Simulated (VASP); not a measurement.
A run of VASP 6.6.1:

Contents of INCAR:

```
SYSTEM = HfPt3
PREC = Accurate ; ENCUT = 520
EDIFF = 1E-7 ; ISMEAR = -1
SIGMA = 0.05 ; LREAL = .False.
LASPH = .True. ; NELM = 60
ALGO = Normal ; ISIF = 2
LWAVE = .False. ; LCHARG = .False.
GGA = PE ; NBANDS = 28
```

The input KPOINTS:

```
regular mesh
0
Gamma
  7 7 7
  0 0 0
```

POSCAR

```
HfPt3
1.0
    4.0024500600      0.0000000000      0.0000000000
    0.0000000000      4.0024500600      0.0000000000
    0.0000000000      0.0000000000      4.0024500600
Pt Hf
3 1
Direct
    0.0000000000      0.5000000000      0.5000000000
    0.5000000000      0.0000000000      0.5000000000
    0.5000000000      0.5000000000      0.0000000000
    0.0000000000      0.0000000000      0.0000000000
```

Potentials or basis: VASP PAW PBE potentials, release 64 (Pt, Hf_pv).

Command:

```console
$ cat potpaw_PBE.64/Pt/POTCAR potpaw_PBE.64/Hf_pv/POTCAR > POTCAR
$ mpirun -np 1 vasp_std > vasp.out
```

Hardware: 1 thread of Intel(R) Xeon(R) Platinum 8488C (Sapphire Rapids), with other jobs on the host.

Task: How long does it take, and how much memory?

Result: Wall time 22 s on 1 thread of Intel(R) Xeon(R) Platinum 8488C (Sapphire Rapids), with other jobs on the host, peak memory 0.18 GiB. Counts: scf iterations 15, k points 20.
